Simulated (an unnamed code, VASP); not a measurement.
# VSe2 in two plane-wave programs

Wanted: the spread between two codes on one cell, functional and k mesh. The cell is taken from a series of runs on this material, whose earlier steps may have relaxed, scaled, displaced or heated it; both programs get it as it stands.

Program: the unnamed code. Level of theory: plane waves, with VASP 6.6.1 beside it; single point at r2SCAN. Results are calculated unless marked as measured.

## Step 1: Starting point

It takes space group P-3m1 (No. 164, trigonal). The conventional cell has a = 3.485 Å, b = 3.485 Å, c = 6.435 Å, α = 90.00°, β = 90.00°, γ = 120.00°. Nearest to V lie 6 Se at 2.55 Å. Nearest to Se lie 3 V at 2.55 Å. Farther neighbours and most contacts between anions are not listed.

## Step 2: unnamed code: single point, r2SCAN

The unnamed code runs on its default PAW (the set named soft_2) files.

A single point gives forces, pressure and levels at one fixed geometry, so differences don't come from the geometry; what else differs is listed under the comparison.

input.yaml

```yaml
crystal:
  lattice:
    - [3.4847963905, 0.0, 0.0]
    - [-1.7423981952, 3.0179222011, 0.0]
    - [0.0, 0.0, 6.4347430708]
  atoms:
    - { symbol: V, position: [0.0, 0.0, 0.0], spin: 1.33 }
    - { symbol: Se, position: [0.3333333333, 0.6666666667, 0.2425331786], spin: -0.149 }
    - { symbol: Se, position: [0.6666666667, 0.3333333333, 0.7574668214], spin: -0.149 }
hamiltonian:
  xc: r2scan
  pseudopotentials: { kind: paw }
magnetization:
  spin_polarized: true
kpoints:
  mp_grid: { grid: [8, 8, 4] }
scf:
  occupations: { method: gaussian, width: 0.05 }
  n_extra_bands: 6
output:
  forces: true
  stress: true
  eigenvalues: true
  write_density: true
  write_potential: true
  elf: true
  volumetric_format: npy
```

On the command line:

```console
dft run input.yaml --threads 2 --pin off --max-ram 4608MiB --backend cpu --events-out ev --progress --plain --runs-dir out
```

Numbers of over 12 decimals in the logs are rounded to 6 here.

Log:

```text
scf.n_extra_bands = 6 over 23 filled bands (N_el = 45.0): the run solves 29 bands
Engine: dft, aarch64-unknown-linux-gnu
Pseudopotentials: kind: paw
Pseudopotential: V, paw, valence charge 13, recommended cutoff 500 eV (meta_gga), V.paw
Pseudopotential: Se, paw, valence charge 16, recommended cutoff 500 eV (meta_gga), Se.paw
Functional definition: r2SCAN
  parameter k0 = 0.174
  parameter k1 = 0.065
  parameter a1 = 4.9479
  exchange = r2scan_x(k0 = k0, k1 = k1, a1 = a1)
  correlation = r2scan_c
Crystal: 3 atoms, lattice volume = 67.673 Å³
Basis set: ecut = 500 eV, 1727 PW (Γ), exchange–correlation on 108×108×192 points (64 copies of the dense FFT grid, shifted against one another)
Bands: 29, of which v1, the nominal top of the filled ones, is band 23 counted from 1 (22 counted from 0)
Symmetry: 12 space group operations
Space group: P-3m1 (ITA 164), of the structure as read, at distance tolerance 4.1e-5 Å
Magnetic group: BNS 164.85 (UNI 1315), of the structure as read, at distance tolerance 4.1e-5 Å
k-points: 35 of 256
Non-local potential: V, projectors of the file, l = 0: 3, l = 1: 2, l = 2: 3, l = 3: 1
Non-local potential: Se, projectors of the file, l = 0: 2, l = 1: 2, l = 2: 3, l = 3: 1
PAW form: soft (Blöchl's): semilocal exchange-correlation on the pseudo side does not see the compensation charge
PAW frozen core: V, regenerated for the run's functional (the file was generated under x = pbe(κ = 0.804, μ = 0.219515), c = pbe(β = 0.066725))
PAW frozen core: Se, regenerated for the run's functional (the file was generated under x = pbe(κ = 0.804, μ = 0.219515), c = pbe(β = 0.066725))
PAW one-centre angular grid: V, 590 points (default); XC on 160 Gauss nodes
PAW one-centre angular grid: Se, 590 points (default); XC on 160 Gauss nodes
Initial density: superposition of atomic densities (chi_scale 0.1, normalization cell, long waves kept (reshape's long-wave potential 0.09 eV rms))
Starting moments: Σ|m| = 1.628 μB on 3 of 3 sites
Initial wavefunctions: pseudopotential atomic-orbital guess
Functional: x = r2scan, c = r2scan; τ floored in thin density (d = 2e-4 eV/Å³)
SCF iter   1: F=—  HF=-13875.463483 eV  |F-HF|=—  |Δ(HF+E_count)|=         —  Δρ=2.46e-2 (↑2.46e-2 ↓2.23e-2)  dr2=4.91e0  dr2_τ=1.42e-2  dr2_m=3.30e-2  M=1.060 μB ∫|m|=1.642 μB  β_m=1.00  ethr=3.10e-3  ⟨swp⟩=5.8  Hψ=7581  notcnv=0
Mixer restart at iter 1: flushing history
preconditioner: auto → Kerker (q_TF=auto, 2.549 Å⁻¹)  [metal: Δε(μ)=0.019 eV  Ē_g=8.706 eV  σ=0.050 eV  W_gap=0.21  n_scr=22 (ndim 8)  ℏωp=18.6 eV  f_vac=0.052  D(μ)=1.25/eV (n_scr^D=2)]
spin=Collinear: Kerker preconditioning applied to the charge; magnetization (m = ρ↑ − ρ↓) channel mixes plain (no charge-response kernel on spin).
SCF iter   2: F=—  HF=-13875.748171 eV  |F-HF|=—  |Δ(HF+E_count)|=   2.85e-1  Δρ=1.82e-2 (↑1.82e-2 ↓1.73e-2)  dr2=3.36e0  dr2_τ=1.24e-3  dr2_m=4.22e-3  M=1.069 μB ∫|m|=1.751 μB  β_m=1.00  ethr=3.10e-3  ⟨swp⟩=2.0  Hψ=2919  notcnv=0  defer=122  κ⁻¹=1.0e0(r=1)
SCF iter   3: F=—  HF=-13875.414980 eV  |F-HF|=—  |Δ(HF+E_count)|=   3.33e-1  Δρ=1.14e-2 (↑1.14e-2 ↓8.74e-3)  dr2=3.94e-1  dr2_τ=2.85e-3  dr2_m=2.02e-2  M=1.090 μB ∫|m|=2.012 μB  β_m=1.00  ethr=3.10e-3  ⟨swp⟩=3.0  Hψ=3116  notcnv=0  defer=122  κ⁻¹=7.9e-3(r=2)
SCF iter   4: F=—  HF=-13875.517184 eV  |F-HF|=—  |Δ(HF+E_count)|=   1.02e-1  Δρ=7.98e-3 (↑7.29e-3 ↓7.98e-3)  dr2=2.18e-1  dr2_τ=1.92e-3  dr2_m=6.14e-4  M=1.063 μB ∫|m|=1.999 μB  β_m=1.00  ethr=8.75e-4  ⟨swp⟩=2.3  Hψ=3343  notcnv=0  defer=123  κ⁻¹=5.8e-3(r=3)
SCF iter   5: F=—  HF=-13875.752574 eV  |F-HF|=—  |Δ(HF+E_count)|=         —  Δρ=5.04e-3 (↑3.64e-3 ↓5.04e-3)  dr2=8.91e-2  dr2_τ=2.33e-4  dr2_m=2.32e-3  M=1.063 μB ∫|m|=1.984 μB  β_m=1.00  ethr=4.84e-4  ⟨swp⟩=2.2  Hψ=3187  notcnv=0  defer=123
Mixer restart at iter 5: flushing history
SCF iter   6: F=—  HF=-13875.775381 eV  |F-HF|=—  |Δ(HF+E_count)|=   2.28e-2  Δρ=3.55e-3 (↑3.19e-3 ↓3.55e-3)  dr2=6.56e-2  dr2_τ=1.10e-4  dr2_m=1.71e-4  M=1.063 μB ∫|m|=1.997 μB  β_m=1.00  ethr=1.98e-4  ⟨swp⟩=2.0  Hψ=2597  notcnv=0  defer=123  κ⁻¹=1.0e0(r=1)
SCF iter   7: F=—  HF=-13875.786197 eV  |F-HF|=—  |Δ(HF+E_count)|=   1.08e-2  Δρ=1.69e-3 (↑1.69e-3 ↓1.66e-3)  dr2=1.13e-2  dr2_τ=5.70e-5  dr2_m=4.76e-4  M=1.063 μB ∫|m|=2.024 μB  β_m=1.00  ethr=1.46e-4  ⟨swp⟩=2.0  Hψ=3274  notcnv=0  defer=123  κ⁻¹=2.6e-2(r=2)
SCF iter   8: F=—  HF=-13875.780305 eV  |F-HF|=—  |Δ(HF+E_count)|=   5.89e-3  Δρ=1.50e-3 (↑1.50e-3 ↓1.34e-3)  dr2=5.21e-3  dr2_τ=6.19e-5  dr2_m=5.81e-5  M=1.063 μB ∫|m|=2.028 μB  β_m=1.00  ethr=2.51e-5  ⟨swp⟩=2.0  Hψ=3296  notcnv=0  defer=122  κ⁻¹=5.7e-3(r=3)
[...]
SCF 1 converged in 22 iterations: F = -13875.790303 eV  dr2 = 7.25e-9
  greatest PAW one-centre occupation: 1.001 electrons in one spin orbital (limit 2), on the V atom at site 0 (counted from 0), in its partial waves of l = 1
Symmetry: 4 space group operations
k-points: 78 of 256
Initial density: read from a saved state, or passed on in memory by an earlier SCF of this step, an earlier step, the calling program or the single point that the run made first
Starting moments: Σ|m| = 1.628 μB on 3 of 3 sites; this step starts from the density that it was given
Initial wavefunctions: those read from a saved state, or passed on in memory by an earlier step or the calling program
[...]
preconditioner: auto → Kerker (q_TF=auto, 2.549 Å⁻¹)  [metal: Δε(μ)=0.047 eV  Ē_g=8.774 eV  σ=0.050 eV  W_gap=0.46  n_scr=22 (ndim 8)  ℏωp=18.6 eV  f_vac=0.098  D(μ)=1.59/eV (n_scr^D=4)]
spin=Collinear: Kerker preconditioning applied to the charge; magnetization (m = ρ↑ − ρ↓) channel mixes plain (no charge-response kernel on spin).
[...]
SCF iter   4: F=—  HF=-13875.791504 eV  |F-HF|=—  |Δ(HF+E_count)|=   2.13e-6  Δρ=9.20e-6 (↑9.20e-6 ↓7.87e-6)  dr2=2.49e-7  dr2_τ=1.65e-9  dr2_m=7.03e-9  M=1.063 μB ∫|m|=2.022 μB  ethr=1.79e-8  ⟨swp⟩=1.0  Hψ=10496  notcnv=0
SCF iter   5: F=-13875.791504 eV  HF=-13875.791504 eV  |F-HF|=4.41e-9  |Δ(HF+E_count)|=   5.20e-8  Δρ=2.00e-6 (↑2.00e-6 ↓1.21e-6)  dr2=6.74e-9  dr2_τ=8.69e-11  dr2_m=5.26e-10  M=1.063 μB ∫|m|=2.022 μB  ethr=2.22e-10  ⟨swp⟩=1.0  Hψ=12662  notcnv=0
SCF iter   6: F=-13875.791504 eV  HF=-13875.791504 eV  |F-HF|=4.39e-9  |Δ(HF+E_count)|=  1.46e-11  Δρ=2.00e-6 (↑2.00e-6 ↓1.21e-6)  dr2=6.72e-9  dr2_τ=8.72e-11  dr2_m=5.27e-10  M=1.063 μB ∫|m|=2.022 μB  ethr=1.50e-11  ⟨swp⟩=1.0  Hψ=14091  notcnv=0
SCF 2 converged in 6 iterations: F = -13875.791504 eV  dr2 = 6.72e-9
iter 1 solved again at ethr=1.50e-11 eV; its pass at ethr=3.10e-3 eV (dr2=6.74e-9 eV) is discarded
SCF iter   1: F=-13875.791504 eV  HF=-13875.791504 eV  |F-HF|=4.39e-9  |Δ(HF+E_count)|=         —  Δρ=2.00e-6 (↑2.00e-6 ↓1.21e-6)  dr2=6.73e-9  dr2_τ=8.70e-11  dr2_m=5.27e-10  M=1.063 μB ∫|m|=2.022 μB  β_m=1.20  ethr=1.50e-11  ⟨swp⟩=1.0  Hψ=17075  notcnv=0
preconditioner: auto → Resta (q_TF=auto, 2.549 Å⁻¹)  ε∞=5.5  [insulator: Δε(μ)=0.051 eV  Ē_g=8.777 eV  σ=0.050 eV  W_gap=0.51  n_scr=22 (ndim 8)  ℏωp=18.6 eV  f_vac=0.097  D(μ)=1.15/eV (n_scr^D=2)  ε∞_Penn≈5.5]
spin=Collinear: Resta preconditioning applied to the charge; magnetization (m = ρ↑ − ρ↓) channel mixes plain (no charge-response kernel on spin).
SCF iter   2: F=-13875.791504 eV  HF=-13875.791504 eV  |F-HF|=1.72e-9  |Δ(HF+E_count)|=  2.46e-10  Δρ=1.26e-6 (↑1.26e-6 ↓7.49e-7)  dr2=3.15e-9  dr2_τ=3.43e-11  dr2_m=1.58e-10  M=1.063 μB ∫|m|=2.022 μB  ethr=1.50e-11  ⟨swp⟩=6.8  Hψ=20902  notcnv=0
SCF 3 converged in 2 iterations: F = -13875.791504 eV  dr2 = 3.15e-9
iter 1 solved again at ethr=7.00e-12 eV; its pass at ethr=2.22e-6 eV (dr2=3.15e-9 eV) is discarded
SCF iter   1: F=-13875.791504 eV  HF=-13875.791504 eV  |F-HF|=1.72e-9  |Δ(HF+E_count)|=         —  Δρ=1.26e-6 (↑1.26e-6 ↓7.49e-7)  dr2=3.15e-9  dr2_τ=3.43e-11  dr2_m=1.58e-10  M=1.063 μB ∫|m|=2.022 μB  ethr=7.00e-12  ⟨swp⟩=1.0  Hψ=21594  notcnv=0
spin=Collinear: Resta preconditioning applied to the charge; magnetization (m = ρ↑ − ρ↓) channel mixes plain (no charge-response kernel on spin).
SCF iter   2: F=-13875.790479 eV  HF=-13875.791066 eV  |F-HF|=5.87e-4  |Δ(HF+E_count)|=   4.37e-4  Δρ=1.24e-3 (↑1.24e-3 ↓1.00e-3)  dr2=1.59e-3  dr2_τ=4.30e-5  dr2_m=4.25e-5  M=1.064 μB ∫|m|=1.998 μB  ethr=2.22e-6  ⟨swp⟩=1.0  Hψ=20852  notcnv=0
preconditioner: auto → Kerker (q_TF=auto, 2.549 Å⁻¹)  [metal: Δε(μ)=0.027 eV  Ē_g=8.771 eV  σ=0.050 eV  W_gap=0.29  n_scr=22 (ndim 8)  ℏωp=18.6 eV  f_vac=0.098  D(μ)=1.15/eV (n_scr^D=2)]
spin=Collinear: Kerker preconditioning applied to the charge; magnetization (m = ρ↑ − ρ↓) channel mixes plain (no charge-response kernel on spin).
SCF iter   3: F=-13875.791411 eV  HF=-13875.791628 eV  |F-HF|=2.17e-4  |Δ(HF+E_count)|=   5.62e-4  Δρ=2.25e-4 (↑2.25e-4 ↓1.51e-4)  dr2=2.41e-4  dr2_τ=1.06e-6  dr2_m=3.71e-6  M=1.063 μB ∫|m|=2.002 μB  ethr=2.22e-6  ⟨swp⟩=1.0  Hψ=13452  notcnv=0
an SCF along what the orbitals of the run's state read of its open shells (or to have them read: on a GPU, or by another smearing), with 8 of the crystal's symmetry operations given up (78 k-points in place of 35), reached no lower state that the run goes on to. This is no proof of a minimum
SCF converged after 2 iterations
Magnetization: 1.0626 μB (23.0313 up, 21.9687 down)
Absolute magnetization: 2.0002 μB (∫|ρ↑−ρ↓|, with the PAW one-centre terms)
Spin contamination: 0.1999 ħ² per cell (⟨S²⟩ above its minimum at these occupations)
Per-site moments (μB) at R_I (Å): [(1.338919, 1.050339), (-0.171008, 1.050339), (-0.171008, 1.050339)]
Free energy (F): -13875.791504 eV
Harris-Foulkes:  -13875.791504 eV  (|F-HF|=1.72e-9)
Internal energy: -13875.790068 eV  (E = F + TS)
E sigma→0 (E₀):  -13875.790786 eV
Entropy (-TS):   -0.001436 eV (-0.479 meV/atom)
Fermi energy:    8.617044 eV
--- Per-component energies (eV) ---
  E_band       = -1036.644331
  E_kinetic    = 569.669625
  E_local      = -6520.302395  (includes V_loc(G=0)·N_el)
  E_nonlocal   = -1235.338227
  E_hartree    = 3155.870666
  E_xc         = -322.096433
  E_vxc        = -393.878262  (∫ρ·V_xc dr)
  E_paw        = -4971.599993  (= ΣΔE_a)
  E_vpaw       = 208.919962  (= ΣTr[D̂ρ^β])
  E_aug_tail   = -0.000242  (compensation charges beyond the density's cutoff)
  E_vtau       = 22.541509  (kinetic-family band-sum trace: ∫τ·v_τ [+ j·A + Jᵃ·Aᵃ] dr)
  E_ewald      = -4548.197746
  E_core_change = -3.795321  (= ΣΔE_core)
  E_smearing   = -0.001436  (= −TS)
  E_closure    = -0.000000  (closes the sum)
  Σ components = -13875.791504   (vs F -13875.791504, Δ=0.00e0)
--- Forces (eV/Å), atoms counted from 1 ---
  atom   1  V     -0.00000000     0.00000000     0.00000000
  atom   2  Se     0.02854246     0.01647900    -0.54841511
  atom   3  Se    -0.02854246    -0.01647900     0.54841511
  max |Σ_I F_I| component: 3.47e-18 eV/Å
--- Stress (GPa, compression-positive) ---
       -4.196478      -0.587552       0.235797
       -0.587552      -3.518032       0.136137
        0.235790       0.136133      -4.225289
  P = ⅓ Tr σ = -3.9799 GPa (-39.799 kbar)
--- Band table (eV; the first three rows and the last of 156) ---
  k-point 0 ↑: bands = [... 19 lower, 7.6162, 7.7493, 8.2410, 8.2737, 9.3952, 9.3982, 11.6517, 11.7546, ... 2 higher]
  k-point 1 ↑: bands = [... 19 lower, 7.1198, 7.6147, 7.7480, 8.6765, 9.3429, 9.3459, 11.7261, 11.8287, ... 2 higher]
  k-point 2 ↑: bands = [... 19 lower, 6.2731, 7.6132, 7.7467, 8.7501, 9.2926, 9.2959, 11.7988, 11.9014, ... 2 higher]
  k-point 77 ↓: bands = [... 19 lower, 6.2663, 6.9282, 7.4621, 9.2095, 10.5759, 10.9912, 11.9465, 12.4394, ... 2 higher]
```

The job ended after 2.1 min (2 threads of Arm Neoverse V2, shared host; peak memory 1.2 GiB).

The run ends at a pressure of -3.98 GPa, with forces up to 0.55 eV/Å.

[end of part 1 of 2]

[Lines on the potential files, build, host, timing and source positions are cut from VASP's logs without a mark.]

[Logs are printed without paths, hosts, clocks, repeated set-up lines and the standing remarks that a program may print on its own settings, such as how far it seeks lower states.]

[Hosts, paths, dates, database ids (printed as entryN), source tags and the programs' standing remarks are cut or masked in the printed files.]
